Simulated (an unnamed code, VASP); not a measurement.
# Zn3P2O8 (C2/c) in two plane-wave programs

Aim: how closely do two programs agree when they are given the same cell, functional and k mesh? Of the first pair: The structure shown is the start of the unnamed-code relaxation below; VASP solves that cell, so the two are compared at the walk's first step.

Program: the unnamed code. Level of theory: plane waves, with VASP 6.6.1 beside it; LDA. Results are calculated unless marked as measured.

## Step 1: Set-up

The structure is monoclinic, space group C2/c (No. 15). Conventional cell: a = 8.190 Å, b = 5.641 Å, c = 14.966 Å, α = 90.00°, β = 104.93°, γ = 90.00°. Nearest to Zn lie 4 O at 1.89 to 2.01 Å. Nearest to Zn lie 4 O at 1.90 to 1.99 Å. Nearest to P lie 4 O at 1.52 to 1.56 Å. Nearest to O lie 1 P at 1.56 Å and 2 Zn at 1.97 to 1.99 Å. Nearest to O lie 1 P at 1.52 Å and 1 Zn at 1.90 Å. Nearest to O lie 1 P at 1.52 Å and 1 Zn at 1.89 Å. Farther neighbours and most contacts between anions are not listed.

## Step 2: unnamed code: relaxation, LDA

The unnamed code runs on its default PAW (the set named soft_2) files.

The two programs are compared at the cell with which this relaxation starts, whose forces are those of its first step.

File input.yaml:

```yaml
crystal:
  lattice:
    - [4.0950256, -2.8205223, 0.0]
    - [4.0950256, 2.8205223, 0.0]
    - [-3.8570174, 0.0, 14.4602642]
  atoms:
    - { symbol: Zn, position: [0.17631198, 0.28744558, 0.93168354] }
    - { symbol: Zn, position: [0.25351802, 0.74648198, 0.75] }
    - { symbol: Zn, position: [0.28744558, 0.17631198, 0.43168354] }
    - { symbol: Zn, position: [0.71255442, 0.82368802, 0.56831646] }
    - { symbol: Zn, position: [0.74648198, 0.25351802, 0.25] }
    - { symbol: Zn, position: [0.82368802, 0.71255442, 0.06831646] }
    - { symbol: P, position: [0.08889367, 0.22989293, 0.62870316] }
    - { symbol: P, position: [0.91110633, 0.77010707, 0.37129684] }
    - { symbol: P, position: [0.77010707, 0.91110633, 0.87129684] }
    - { symbol: P, position: [0.22989293, 0.08889367, 0.12870316] }
    - { symbol: O, position: [0.96326818, 0.02250248, 0.14611872] }
    - { symbol: O, position: [0.36985004, 0.21225102, 0.22072324] }
    - { symbol: O, position: [0.42595865, 0.81254262, 0.07903534] }
    - { symbol: O, position: [0.02250248, 0.96326818, 0.64611872] }
    - { symbol: O, position: [0.03673182, 0.97749752, 0.85388128] }
    - { symbol: O, position: [0.21225102, 0.36985004, 0.72072324] }
    - { symbol: O, position: [0.97749752, 0.03673182, 0.35388128] }
    - { symbol: O, position: [0.57404135, 0.18745738, 0.92096466] }
    - { symbol: O, position: [0.78774898, 0.63014996, 0.27927676] }
    - { symbol: O, position: [0.32161338, 0.11044395, 0.56241642] }
    - { symbol: O, position: [0.18745738, 0.57404135, 0.42096466] }
    - { symbol: O, position: [0.67838662, 0.88955605, 0.43758358] }
    - { symbol: O, position: [0.11044395, 0.32161338, 0.06241642] }
    - { symbol: O, position: [0.81254262, 0.42595865, 0.57903534] }
    - { symbol: O, position: [0.88955605, 0.67838662, 0.93758358] }
    - { symbol: O, position: [0.63014996, 0.78774898, 0.77927676] }
basis:
  ecutwfc: 420
  xc_grid: 2
hamiltonian:
  xc: lda
kpoints:
  mp_grid: { grid: [6, 6, 2] }
scf:
  occupations: { method: fermi_dirac, width: 0.01 }
  max_iter: 150
output:
  forces: true
  stress: true
relax:
  f_tol: 0.01
  max_steps: 60
  cell: {}
checkpoint:
  write: "../lda.run"
  compress: false
  write_wavefunctions: false
  write_every: 100000
```

Started as:

```bash
dft run input.yaml --threads 4 --pin off --max-ram 5652MiB --backend cpu --events-out ev --progress --plain --runs-dir out
```

Numbers of over 12 decimals in the logs are rounded to 6 here.

Output:

```text
Engine: dft, aarch64-unknown-linux-gnu
Pseudopotentials: kind: paw
Pseudopotential: Zn, paw, valence charge 12, recommended cutoff 420 eV (normal), Zn.paw
Pseudopotential: P, paw, valence charge 5, recommended cutoff 420 eV (normal), P.paw
Pseudopotential: O, paw, valence charge 6, recommended cutoff 420 eV (normal), O.paw
Functional definition: SPW92
  exchange = slater_x
  correlation = pw_c
Crystal: 26 atoms, lattice volume = 334.035 Å³
Basis set: ecut = 420 eV, 6531 PW (Γ), exchange–correlation on 72×72×216 points (8 copies of the dense FFT grid, shifted against one another)
Bands: 120, of which v1, the nominal top of the filled ones, is band 94 counted from 1 (93 counted from 0)
Symmetry: 4 space group operations
Space group: C2/c (ITA 15), of the structure as read, at distance tolerance 6.9e-5 Å
k-points: 26 of 72
Non-local potential: Zn, projectors of the file, l = 0: 2, l = 1: 2, l = 2: 3, l = 3: 1
Non-local potential: P, projectors of the file, l = 0: 2, l = 1: 2, l = 2: 2
Non-local potential: O, projectors of the file, l = 0: 2, l = 1: 2, l = 2: 1
PAW form: soft (Blöchl's): semilocal exchange-correlation on the pseudo side does not see the compensation charge
PAW frozen core: Zn, regenerated for the run's functional, and the local potential with it (the file was generated under x = pbe(κ = 0.804, μ = 0.219515), c = pbe(β = 0.066725))
PAW frozen core: P, regenerated for the run's functional, and the local potential with it (the file was generated under x = pbe(κ = 0.804, μ = 0.219515), c = pbe(β = 0.066725))
PAW frozen core: O, regenerated for the run's functional, and the local potential with it (the file was generated under x = pbe(κ = 0.804, μ = 0.219515), c = pbe(β = 0.066725))
PAW one-centre angular grid: Zn, 590 points (default); XC on 64 Gauss nodes
PAW one-centre angular grid: P, 110 points (default); XC on 64 Gauss nodes
PAW one-centre angular grid: O, 110 points (default); XC on 64 Gauss nodes
Initial density: superposition of atomic densities (neutral atoms: chi_scale 0, normalization atom), corrected by the library's trained network
Initial wavefunctions: pseudopotential atomic-orbital guess
Functional: x = slater, c = lda
SCF iter   1: F=—  HF=-31276.684109 eV  |F-HF|=—  |Δ(HF+E_count)|=         —  Δρ=1.53e-2  dr2=6.58e-1  ethr=1.77e-3  ⟨swp⟩=7.0  Hψ=15115  notcnv=0  defer=125
preconditioner: auto → Resta (q_TF=auto, 2.479 Å⁻¹)  ε∞=4.6  [insulator: Δε(μ)=3.315 eV  Ē_g=14.657 eV  σ=0.010 eV  W_gap=1.00  n_scr=78 (ndim 8)  ℏωp=27.9 eV  f_vac=0.146  D(μ)=0.00/eV (n_scr^D=0)  ε∞_Penn≈4.6]
SCF iter   2: F=—  HF=-31276.493702 eV  |F-HF|=—  |Δ(HF+E_count)|=   1.90e-1  Δρ=3.49e-3  dr2=2.45e-2  ethr=3.50e-4  ⟨swp⟩=2.7  Hψ=5858  notcnv=0  defer=536
SCF iter   3: F=—  HF=-31276.487402 eV  |F-HF|=—  |Δ(HF+E_count)|=   6.30e-3  Δρ=1.90e-3  dr2=9.33e-3  ethr=1.30e-5  ⟨swp⟩=3.7  Hψ=4925  notcnv=0  defer=536
SCF iter   4: F=—  HF=-31276.485666 eV  |F-HF|=—  |Δ(HF+E_count)|=   1.74e-3  Δρ=7.90e-4  dr2=1.30e-3  ethr=4.97e-6  ⟨swp⟩=2.0  Hψ=4553  notcnv=0  defer=536
SCF iter   5: F=—  HF=-31276.484931 eV  |F-HF|=—  |Δ(HF+E_count)|=   7.35e-4  Δρ=2.35e-4  dr2=1.85e-4  ethr=6.93e-7  ⟨swp⟩=2.0  Hψ=4750  notcnv=0  defer=536
SCF iter   6: F=—  HF=-31276.485016 eV  |F-HF|=—  |Δ(HF+E_count)|=   8.51e-5  Δρ=1.13e-4  dr2=3.33e-5  ethr=9.83e-8  ⟨swp⟩=2.0  Hψ=4432  notcnv=0  defer=536
SCF iter   7: F=—  HF=-31276.485004 eV  |F-HF|=—  |Δ(HF+E_count)|=   1.20e-5  Δρ=4.00e-5  dr2=5.12e-6  ethr=1.77e-8  ⟨swp⟩=2.2  Hψ=4798  notcnv=0  defer=536
SCF iter   8: F=—  HF=-31276.485004 eV  |F-HF|=—  |Δ(HF+E_count)|=   2.95e-7  Δρ=1.25e-5  dr2=5.94e-7  ethr=2.72e-9  ⟨swp⟩=2.7  Hψ=5030  notcnv=0  defer=536
SCF iter   9: F=—  HF=-31276.485005 eV  |F-HF|=—  |Δ(HF+E_count)|=   2.08e-7  Δρ=6.30e-6  dr2=1.10e-7  ethr=5.32e-11  ⟨swp⟩=5.9  Hψ=11559  notcnv=0
SCF iter  10: F=-31276.485005 eV  HF=-31276.485005 eV  |F-HF|=5.70e-8  |Δ(HF+E_count)|=   7.65e-9  Δρ=4.06e-6  dr2=3.79e-8  ethr=5.32e-11  ⟨swp⟩=5.1  Hψ=11350  notcnv=0
SCF 1 converged in 10 iterations: F = -31276.485005 eV  dr2 = 3.79e-8
  greatest PAW one-centre occupation: 0.989 electrons in one spin orbital (limit 2), on the Zn atom at site 5 (counted from 0), in its partial waves of l = 2
relax step   1: F+E_penalty+E_count = -31276.48500464 eV  Δ(F+E_penalty+E_count) = +0.000e0 eV  max|allowed force component| = 3.904e-1 eV/Å  Δτ_max = 0.0000 Å  P = -3.297 GPa  Ω = 334.035 Å³  (10 SCF iters, dr2 threshold 1.00e-7 eV, accepted)
[...]
relax step  17: F+E_penalty+E_count = -31276.69299119 eV  Δ(F+E_penalty+E_count) = -3.386e-3 eV  max|allowed force component| = 3.640e-3 eV/Å  Δτ_max = 0.0079 Å  P = +0.003 GPa  Ω = 314.042 Å³  energy of the carried Pulay correction = +3.176e-3 eV  (8 SCF iters, dr2 threshold 1.10e-8 eV, accepted)
[...]
relax step  18: F+E_penalty+E_count = -31276.69035493 eV  Δ(F+E_penalty+E_count) = +2.636e-3 eV  max|allowed force component| = 3.649e-3 eV/Å  Δτ_max = 0.0000 Å  P = +0.000 GPa  Ω = 314.042 Å³  stress off target by 2.51e-2 GPa  SCF on the basis re-selected at this cell (its energy is not comparable with the rows above)  (5 SCF iters)
basis re-selected at this cell: Δ(F+E_penalty+E_count) = +2.636e-3 eV, ΔP = -0.003 GPa vs the last step (what re-selecting the basis moved, of the pressure what is left beyond the Pulay correction that the steps carried, after the strain that the cell walked since its last selection, with what the two solves' SCF thresholds leave and, on support functions, any second-order correction that the steps lacked; it is no m [...]
SCF converged after 5 iterations
Free energy (F): -31276.690355 eV
Harris-Foulkes:  -31276.690355 eV  (|F-HF|=1.16e-10)
Internal energy: -31276.690355 eV  (E = F + TS)
E sigma→0 (E₀):  -31276.690355 eV
Fermi energy:    6.248180 eV
--- Per-component energies (eV) ---
  E_band       = -353.673361
  E_kinetic    = 3928.241065
  E_local      = -18761.708905  (includes V_loc(G=0)·N_el)
  E_nonlocal   = 4670.211325
  E_hartree    = 7470.656708
  E_xc         = -2218.203477
  E_vxc        = -2057.932296  (∫ρ·V_xc dr)
  E_paw        = -15093.331042  (= ΣΔE_a)
  E_vpaw       = -3073.836346  (= ΣTr[D̂ρ^β])
  E_aug_tail   = 0.038786  (compensation charges beyond the density's cutoff)
  E_ewald      = -11283.957813
  E_core_change = 11.362998  (= ΣΔE_core)
  E_smearing   = -0.000000  (= −TS)
  E_closure    = -0.000000  (closes the sum)
  Σ components = -31276.690355   (vs F -31276.690355, Δ=0.00e0)
--- Forces (eV/Å), atoms counted from 1 ---
  atom   1  Zn     0.00038628    -0.00097243    -0.00148934
  atom   2  Zn     0.00000000    -0.00024543     0.00000000
  atom   3  Zn     0.00038628     0.00097243    -0.00148934
  atom   4  Zn    -0.00038628    -0.00097243     0.00148934
  atom   5  Zn     0.00000000     0.00024543     0.00000000
  atom   6  Zn    -0.00038628     0.00097243     0.00148934
  atom   7  P     -0.00247780    -0.00030014     0.00364862
  atom   8  P      0.00247780     0.00030014    -0.00364862
  atom   9  P      0.00247780    -0.00030014    -0.00364862
  atom  10  P     -0.00247780     0.00030014     0.00364862
  atom  11  O      0.00068137     0.00002215    -0.00131692
  atom  12  O     -0.00001022    -0.00018744    -0.00002620
  atom  13  O      0.00017437    -0.00205168    -0.00219844
  atom  14  O      0.00068137    -0.00002215    -0.00131692
  atom  15  O     -0.00068137    -0.00002215     0.00131692
  atom  16  O     -0.00001022     0.00018744    -0.00002620
  atom  17  O     -0.00068137     0.00002215     0.00131692
  atom  18  O     -0.00017437     0.00205168     0.00219844
  atom  19  O      0.00001022    -0.00018744     0.00002620
  atom  20  O      0.00132189    -0.00116288    -0.00134835
  atom  21  O     -0.00017437    -0.00205168     0.00219844
  atom  22  O     -0.00132189     0.00116288     0.00134835
  atom  23  O      0.00132189     0.00116288    -0.00134835
  atom  24  O      0.00017437     0.00205168    -0.00219844
  atom  25  O     -0.00132189    -0.00116288     0.00134835
  atom  26  O      0.00001022     0.00018744     0.00002620
  max |Σ_I F_I| component: 2.82e-18 eV/Å
--- Stress (GPa, compression-positive) ---
        0.003945      -0.000000      -0.001907
       -0.000000       0.021514      -0.000000
       -0.001908      -0.000000      -0.024928
  P = ⅓ Tr σ = 0.0002 GPa (0.002 kbar)
--- Relaxed structure (14 steps of the walk, 14 accepted, 4 SCFs on fresh bases) ---
  F+E_penalty+E_count = -31276.69035493 eV   max|allowed force component| = 3.649e-3 eV/Å   (the final SCF, on the basis selected at the relaxed cell)
  cell:  # Å, volume = 314.0421 Å³
    - [4.042322, -2.806068, -0.016748]
    - [4.042322, 2.806068, -0.016748]
    - [-3.866517, -1.408291046539026e-16, 13.858975]
  atoms:
    - { symbol: Zn, position: [0.185327, 0.299034, 0.930768] }
    - { symbol: Zn, position: [0.262344, 0.737656, 0.75] }
    - { symbol: Zn, position: [0.299034, 0.185327, 0.430768] }
    - { symbol: Zn, position: [0.700966, 0.814673, 0.569232] }
    - { symbol: Zn, position: [0.737656, 0.262344, 0.25] }
    - { symbol: Zn, position: [0.814673, 0.700966, 0.069232] }
    - { symbol: P, position: [0.083558, 0.226317, 0.629832] }
    - { symbol: P, position: [0.916442, 0.773683, 0.370168] }
    - { symbol: P, position: [0.773683, 0.916442, 0.870168] }
    - { symbol: P, position: [0.226317, 0.083558, 0.129832] }
    - { symbol: O, position: [0.952205, 0.020441, 0.145115] }
    - { symbol: O, position: [0.373151, 0.198791, 0.228108] }
    - { symbol: O, position: [0.417256, 0.804667, 0.076039] }
    - { symbol: O, position: [0.020441, 0.952205, 0.645115] }
    - { symbol: O, position: [0.047795, 0.979559, 0.854885] }
    - { symbol: O, position: [0.198791, 0.373151, 0.728108] }
    - { symbol: O, position: [0.979559, 0.047795, 0.354885] }
    - { symbol: O, position: [0.582744, 0.195333, 0.923961] }
    - { symbol: O, position: [0.801209, 0.626849, 0.271892] }
    - { symbol: O, position: [0.325302, 0.115223, 0.564245] }
    - { symbol: O, position: [0.195333, 0.582744, 0.423961] }
    - { symbol: O, position: [0.674698, 0.884777, 0.435755] }
    - { symbol: O, position: [0.115223, 0.325302, 0.064245] }
    - { symbol: O, position: [0.804667, 0.417256, 0.576039] }
    - { symbol: O, position: [0.884777, 0.674698, 0.935755] }
    - { symbol: O, position: [0.626849, 0.801209, 0.771892] }
```

The job ended after 4.6 min (4 threads of Arm Neoverse V2, shared host).

(Continued in part 2 of 3.)

[Lines on the potential files, build, host, timing and source positions are cut from VASP's logs without a mark.]

[Logs are printed without paths, hosts, clocks, repeated set-up lines and the standing remarks that a program may print on its own settings, such as how far it seeks lower states.]

[Hosts, paths, dates, database ids (printed as entryN), source tags and the programs' standing remarks are cut or masked in the printed files.]

[VASP runs that did not converge can be left out without a line of their own.]
